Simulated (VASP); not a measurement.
# CaV2O6 (C2/m) in VASP: single point with PBEsol

Aim: the single point of CaV2O6 with PBEsol.

All numbers are computed with VASP 6.6.1; they aren't measurements. Logs are shortened: lines on timing, memory, paths and dates and some standing lists are left out, and cuts for length are marked.

**1. The cell of the first run**

It takes space group C2/m (No. 12, monoclinic). Conventional cell: a = 10.408 Å, b = 3.617 Å, c = 7.166 Å, α = 90.00°, β = 102.06°, γ = 90.00°. Within 3.1 Å of Ca (site symmetry 2/m) lie 6 O at 2.31 to 2.34 Å. Within 2.2 Å of V (site symmetry m) lie 5 O at 1.62 to 1.98 Å. Within 2.5 Å of O (site symmetry m) lie 3 V at 1.89 to 1.98 Å and 2 O at 2.32 Å. O (site symmetry m) has 1 V at 1.68 Å within 2.2 Å. Within 2.2 Å of O (site symmetry m) lie 1 V at 1.62 Å.

**2. Single point, PBEsol**

The input, INCAR:

```
PREC     = Accurate       # precision mode
ENCUT    = 520            # plane-wave cutoff, eV
EDIFF    = 1E-7           # SCF threshold, eV
ISMEAR   = -1             # smearing method
SIGMA    = 0.01           # smearing width, eV
LREAL    = False          # projectors in reciprocal space
LASPH    = True           # aspherical terms in the spheres
NELM     = 80             # most SCF steps
ALGO     = Normal         # electronic algorithm
ISIF     = 2              # what is computed and relaxed
LWAVE    = False          # write WAVECAR
LCHARG   = False          # write CHGCAR
GGA      = PS             # functional
NBANDS   = 46             # bands
```

The input, KPOINTS:

```
regular mesh
0
Gamma
  8 8 4
```

The input, POSCAR:

```
CaV2O6
1.0
    5.2026986374     -1.8082774226      0.1088295183
    5.2026986374      1.8082774226      0.1088295183
   -1.6434436871      0.0000000000      6.9751948052
Ca V O
1 2 6
Direct
    0.0000000000      0.0000000000      0.0000000000
    0.2454815664      0.2454815664      0.6747669826
    0.7545184336      0.7545184336      0.3252330174
    0.7595262635      0.7595262635      0.6036532510
    0.2404737365      0.2404737365      0.3963467490
    0.3714383870      0.3714383870      0.8644271103
    0.1083781358      0.1083781358      0.7490276143
    0.6285616130      0.6285616130      0.1355728897
    0.8916218642      0.8916218642      0.2509723857
```

Potentials or basis: VASP PAW PBE potentials, release 64 (Ca_sv, V_sv, O).

Run with:

```
> cat potpaw_PBE.64/Ca_sv/POTCAR potpaw_PBE.64/V_sv/POTCAR potpaw_PBE.64/O/POTCAR > POTCAR
> mpirun -np 1 vasp_std > vasp.out
```

OUTCAR:

```text
PREC = Accurate
   ENCUT = 520
   EDIFF = 1E-7
   ISMEAR = -1
   LREAL = False
   LASPH = True
   NELM = 80
   ISIF = 2
   GGA = PS

 ion  position               nearest neighbor table
   1  0.000  0.000  0.000-   7 2.31   9 2.31   8 2.34   8 2.34   6 2.34   6 2.34
   2  0.245  0.245  0.675-   7 1.62   6 1.68   4 1.89   4 1.89   5 1.98
   3  0.755  0.755  0.325-   9 1.62   8 1.68   5 1.89   5 1.89   4 1.98
   4  0.760  0.760  0.604-   2 1.89   2 1.89   3 1.98
   5  0.240  0.240  0.396-   3 1.89   3 1.89   2 1.98
   6  0.371  0.371  0.864-   2 1.68   1 2.34   1 2.34
   7  0.108  0.108  0.749-   2 1.62   1 2.31
   8  0.629  0.629  0.136-   3 1.68   1 2.34   1 2.34
   9  0.892  0.892  0.251-   3 1.62   1 2.31

  LATTYP: Found a base centered monoclinic cell.
 ALAT       =    10.4076735106
 B/A-ratio  =     0.3474892676
 C/A-ratio  =     0.6885484966
 COS(beta)  =    -0.2089269446

  Lattice vectors:

 A1 = (   5.2026986374,  -1.8082774226,   0.1088295183)
 A2 = (   5.2026986374,   1.8082774226,   0.1088295183)
 A3 = (  -1.6434436871,   0.0000000000,   6.9751948052)

Analysis of symmetry for initial positions (statically):
=====================================================================
 Subroutine PRICEL returns:
 Original cell was already a primitive cell.

 Routine SETGRP: Setting up the symmetry group for a
 base centered monoclinic supercell.

 Subroutine GETGRP returns: Found  4 space group operations
 (whereof  4 operations were pure point group operations)
 out of a pool of  4 trial point group operations.

The static configuration has the point symmetry C_2h.

Analysis of symmetry for dynamics (positions and initial velocities):
=====================================================================
 Subroutine PRICEL returns:
 Original cell was already a primitive cell.

 Routine SETGRP: Setting up the symmetry group for a
 base centered monoclinic supercell.

 Subroutine GETGRP returns: Found  4 space group operations
 (whereof  4 operations were pure point group operations)
 out of a pool of  4 trial point group operations.

The dynamic configuration has the point symmetry C_2h.

 Subroutine INISYM returns: Found  4 space group operations
 (whereof  4 operations are pure point group operations),
 and found     1 'primitive' translations

----------------------------------------------------------------------------------------

                                     Primitive cell

  volume of cell :     131.8910

  direct lattice vectors                    reciprocal lattice vectors
     5.202698637 -1.808277423  0.108829518     0.095632644 -0.276506245  0.022532255
     5.202698637  1.808277423  0.108829518     0.095632644  0.276506245  0.022532255
    -1.643443687  0.000000000  6.975194805    -0.002984190  0.000000000  0.142662059

  length of vectors
     5.509063824  5.509063824  7.166187949     0.293443365  0.293443365  0.142693267

  position of ions in fractional coordinates (direct lattice)
     0.000000000  0.000000000  0.000000000
     0.245481566  0.245481566  0.674766983
     0.754518434  0.754518434  0.325233017
     0.759526264  0.759526264  0.603653251
     0.240473737  0.240473737  0.396346749
     0.371438387  0.371438387  0.864427110
     0.108378136  0.108378136  0.749027614
     0.628561613  0.628561613  0.135572890
     0.891621864  0.891621864  0.250972386

  ion indices of the primitive-cell ions
   primitive index   ion index
                 1           1
                 2           2
                 3           3
                 4           4
                 5           5
                 6           6
                 7           7
                 8           8
                 9           9

----------------------------------------------------------------------------------------

 KPOINTS: regular mesh

Automatic generation of k-mesh.
 Grid dimensions read from file:
 generate k-points for:    8    8    4

 Generating k-lattice:

  Cartesian coordinates                     Fractional coordinates (reciprocal lattice)
     0.011954080 -0.034563281  0.002816532     0.125000000  0.000000000  0.000000000
     0.011954080  0.034563281  0.002816532     0.000000000  0.125000000  0.000000000
    -0.000746048  0.000000000  0.035665515     0.000000000  0.000000000  0.250000000

  Length of vectors
     0.036680421  0.036680421  0.035673317

  Shift w.r.t. Gamma in fractional coordinates (k-lattice)
     0.000000000  0.000000000  0.000000000

 Subroutine IBZKPT returns following result:
 ===========================================

 Found     78 irreducible k-points:

 Following reciprocal coordinates:
            Coordinates               Weight
  0.000000  0.000000  0.000000      1.000000
  0.125000 -0.000000  0.000000      4.000000
  0.250000 -0.000000  0.000000      4.000000
  0.375000 -0.000000  0.000000      4.000000
  0.500000 -0.000000  0.000000      2.000000
  0.125000  0.125000  0.000000      2.000000
[... 16 lines left out ...]
  0.125000 -0.000000  0.250000      4.000000
  0.250000 -0.000000  0.250000      4.000000
 [... further k-points ...]
   k-points           NKPTS =     78   k-points in BZ     NKDIM =     78   number of bands    NBANDS=     46
   number of dos      NEDOS =    301   number of ions     NIONS =      9
   total plane-waves  NPLWV =  95256
   dimension x,y,z NGX =    42 NGY =   42 NGZ =   54
   dimension x,y,z NGXF=    84 NGYF=   84 NGZF=  108
   ions per type =               1   2   6
   NGX,Y,Z   is equivalent  to a cutoff of  12.67, 12.67, 12.53 a.u.
   NGXF,Y,Z  is equivalent  to a cutoff of  25.35, 25.35, 25.05 a.u.
 SYSTEM =  unknown system
   PREC   = accura    normal or accurate (medium, high low for compatibility)
   ISTART =      0    job   : 0-new  1-cont  2-samecut
   ICHARG =      2    charge: 1-file 2-atom 10-const
   ISPIN  =      1    spin polarized calculation?
   LNONCOLLINEAR =      F non collinear calculations
   LSORBIT =      F    spin-orbit coupling
   LASPH  =      T    aspherical Exc in radial PAW
   ENCUT  =  520.0 eV  38.22 Ry    6.18 a.u.  10.24 10.24 13.32*2*pi/ulx,y,z
   NELM   =     80;   NELMIN=  2; NELMDL= -5     # of ELM steps
   EDIFF  = 0.1E-06   stopping-criterion for ELM
   LREAL  =      F    real-space projection
   EDIFFG = 0.1E-05   stopping-criterion for IOM
   NSW    =      0    number of steps for IOM
   IBRION =     -1    ionic relax: 0-MD 1-quasi-New 2-CG
   NFREE  =      0    steps in history (QN), initial steepest desc. (CG)
   ISIF   =      2    stress and relaxation
   ISYM   =      2    0-nonsym 1-usesym 2-fastsym
   POTIM  = 0.5000    time-step for ionic-motion
   TEBEG  =    0.0;   TEEND  =   0.0 temperature during run
   PSTRESS=    0.0 pullay stress
   NELECT =      72.0000    total number of electrons
   NUPDOWN=      -1.0000    fix difference up-down
   EMIN   =  10.00;   EMAX   =-10.00  energy-range for DOS
   EFERMI =   0.00;   METHOD = LEGACY
   ISMEAR =    -1;   SIGMA  =   0.01  broadening in eV -4-tet -1-fermi 0-gaus
   EFERMI_NEDOS =   21; number of points for ismear=-14 and -15
   IALGO  =     38    algorithm
   IMIX   =      4    mixing-type and parameters
     AMIX     =   0.40;   BMIX     =  1.00
     AMIX_MAG =   1.60;   BMIX_MAG =  1.00
  volume/ion in A,a.u.               =      14.65        98.89
  Fermi-wavevector in a.u.,A,eV,Ry     =   1.337973  2.528402 24.356754  1.790171
  Thomas-Fermi vector in A             =   2.466480
   LORBIT       =      0    0 simple, 1 ext, 2 COOP (PROOUT), +10 PAW based schemes
   GGA     = PS    functional components
   LHFCALC =     F    Hartree Fock is set to
   AEXX    =    0.0000 exact exchange contribution
   IVDW    =     0    specifies the selected vdW correction
   LEPSILON=     F    determine dielectric tensor
   LRPA    =     F    only Hartree local field effects (RPA)
 non-spin polarized calculation
  energy-cutoff  :      520.00
  volume of cell :      131.89
 maximum number of plane-waves:      3584
 NGX is ok and might be reduce to    42
   NGX = 21   NGY = 21   NGZ = 27

 number of electron      72.0000012 magnetization

 Free energy of the ion-electron system (eV)
  ---------------------------------------------------
  ext. energy  EPLUGINS =         0.00000000
  ---------------------------------------------------
  free energy    TOTEN  =       -76.33910279 eV

  energy without entropy =      -76.33910279  energy(sigma->0) =      -76.33910279

 E-fermi :   0.5794     XC(G=0):  -9.3599

 val. band max:        0.1763345671   @ k =   0.5000   0.5000   0.0000
 cond. band min:       2.9964814658   @ k =   0.5000  -0.0000   0.0000
 fundamental gap:      2.8201468987
 Fermi energy:         0.5793948804

 k-point     1 :       0.0000    0.0000    0.0000
  band No.  band energies     occupation
      1     -63.3260      2.00000
      2     -63.3134      2.00000
      3     -37.4559      2.00000
      4     -37.4503      2.00000
      5     -37.4199      2.00000
      6     -37.3120      2.00000
[... 38 lines left out ...]
     45       5.8264      0.00000
     46       6.3327      0.00000

 k-point     2 :       0.1250   -0.0000    0.0000
  band No.  band energies     occupation
      1     -63.3253      2.00000
      2     -63.3136      2.00000
      3     -37.4552      2.00000
      4     -37.4499      2.00000
      5     -37.4186      2.00000
      6     -37.3275      2.00000
[... 38 lines left out ...]
     45       6.1500      0.00000
     46       6.3133      0.00000

 k-point     3 :       0.2500   -0.0000    0.0000
  band No.  band energies     occupation
      1     -63.3233      2.00000
      2     -63.3143      2.00000
      3     -37.4533      2.00000
      4     -37.4491      2.00000
      5     -37.4153      2.00000
      6     -37.3552      2.00000
[... 38 lines left out ...]
     45       6.1478      0.00000
     46       6.5827      0.00000

 k-point     4 :       0.3750   -0.0000    0.0000
  band No.  band energies     occupation
      1     -63.3206      2.00000
      2     -63.3157      2.00000
      3     -37.4509      2.00000
      4     -37.4486      2.00000
      5     -37.4104      2.00000
      6     -37.3823      2.00000
[... 920 lines left out ...]
     45       5.9503      0.00000
     46       6.2156      0.00000

 k-point    23 :       0.1250   -0.0000    0.2500
  band No.  band energies     occupation
      1     -63.3253      2.00000
      2     -63.3136      2.00000
      3     -37.4553      2.00000
      4     -37.4499      2.00000
      5     -37.4181      2.00000
      6     -37.3280      2.00000
[... 38 lines left out ...]
     45       6.2157      0.00000
     46       6.3700      0.00000

 k-point    24 :       0.2500   -0.0000    0.2500
  band No.  band energies     occupation
      1     -63.3233      2.00000
      2     -63.3143      2.00000
      3     -37.4533      2.00000
      4     -37.4491      2.00000
      5     -37.4150      2.00000
      6     -37.3556      2.00000
[... 38 lines left out ...]
     45       6.1692      0.00000
     46       6.7338      0.00000

 [... further k-points ...]
[... 5 lines left out ...]
  --------------------------------------------------------------------------------------
  -------------------------------------------------------------------------------------
  Total        1.1523531      0.3409399      0.6549072      0.0000000      0.0000000     -0.0426248
  in kB       13.9984813      4.1416473      7.9556392      0.0000000      0.0000000     -0.5177944
  external PRESSURE =       8.6985893 kB  Pullay stress =       0.0000000 kB

 VOLUME and BASIS-vectors are now :
 -----------------------------------------------------------------------------
  energy-cutoff  :      520.00
  volume of cell :      131.89
      direct lattice vectors                 reciprocal lattice vectors
     5.202698637 -1.808277423  0.108829518     0.095632644 -0.276506245  0.022532255
     5.202698637  1.808277423  0.108829518     0.095632644  0.276506245  0.022532255
    -1.643443687  0.000000000  6.975194805    -0.002984190  0.000000000  0.142662059

 POSITION                                       TOTAL-FORCE (eV/Angst)
 -----------------------------------------------------------------------------------
      0.00000      0.00000      0.00000        -0.000000      0.000000     -0.000000
      1.44539      0.00000      4.76006         0.177384      0.000000     -0.187329
      7.31656      0.00000      2.43279        -0.177384      0.000000      0.187329
      6.91110      0.00000      4.37592         0.000219      0.000000      0.012046
      1.85085      0.00000      2.81694        -0.000219      0.000000     -0.012046
      2.44433      0.00000      6.11039         0.074383      0.000000      0.125202
     -0.10327      0.00000      5.24820        -0.275795      0.000000      0.083258
      6.31763      0.00000      1.08246        -0.074383      0.000000     -0.125202
      8.86522      0.00000      1.94465         0.275795      0.000000     -0.083258
 -----------------------------------------------------------------------------------
    total drift:                               -0.000000     -0.000000     -0.000000

  FREE ENERGIE OF THE ION-ELECTRON SYSTEM (eV)
  ---------------------------------------------------
  free  energy   TOTEN  =       -76.3391027862 eV

  energy  without entropy=      -76.3391027862  energy(sigma->0) =      -76.33910279
```

It took 12 min on 1 thread of Intel Xeon Platinum 8375C at 2.90GHz (Ice Lake), shared host; peak memory 0.56 GiB.

What came out:

```yaml
Free_energy: -76.3391 eV
Pressure: 0.9 GPa
Largest_force: 0.288 eV/Å
Band_gap_on_the_k_mesh: 2.82 eV (least direct gap 2.85 eV)
```

Forces in eV/Å, atoms in the order of the input:
```
Ca   0.000  0.000  0.000
V    0.177  0.000 -0.187
V   -0.177  0.000  0.187
O    0.000  0.000  0.012
O    0.000  0.000 -0.012
O    0.074  0.000  0.125
O   -0.276  0.000  0.083
O   -0.074  0.000 -0.125
O    0.276  0.000 -0.083
```

Levels at points of the mesh, in eV from the valence-band top:
```tsv
k point	band 34	band 35	band 36	band 37	band 38	band 39
(0.00, 0.00, 0.00)	-0.83	-0.37	-0.10	3.08	3.11	4.07
(0.50, 0.00, 0.00)	-0.47	-0.17	-0.12	2.82	2.95	3.89
(0.50, 0.50, 0.00)	-0.82	-0.57	0.00	2.85	3.39	3.96
(0.00, 0.00, 0.50)	-0.94	-0.32	-0.01	2.89	3.28	3.79
(0.50, 0.00, 0.50)	-0.50	-0.41	-0.21	2.89	2.96	3.79
(0.50, 0.50, 0.50)	-0.95	-0.27	-0.15	3.07	3.18	3.88
```

Caveat: the PAW data sets were made with another functional, which shifts forces and pressure a little. A k mesh can miss the band edges.
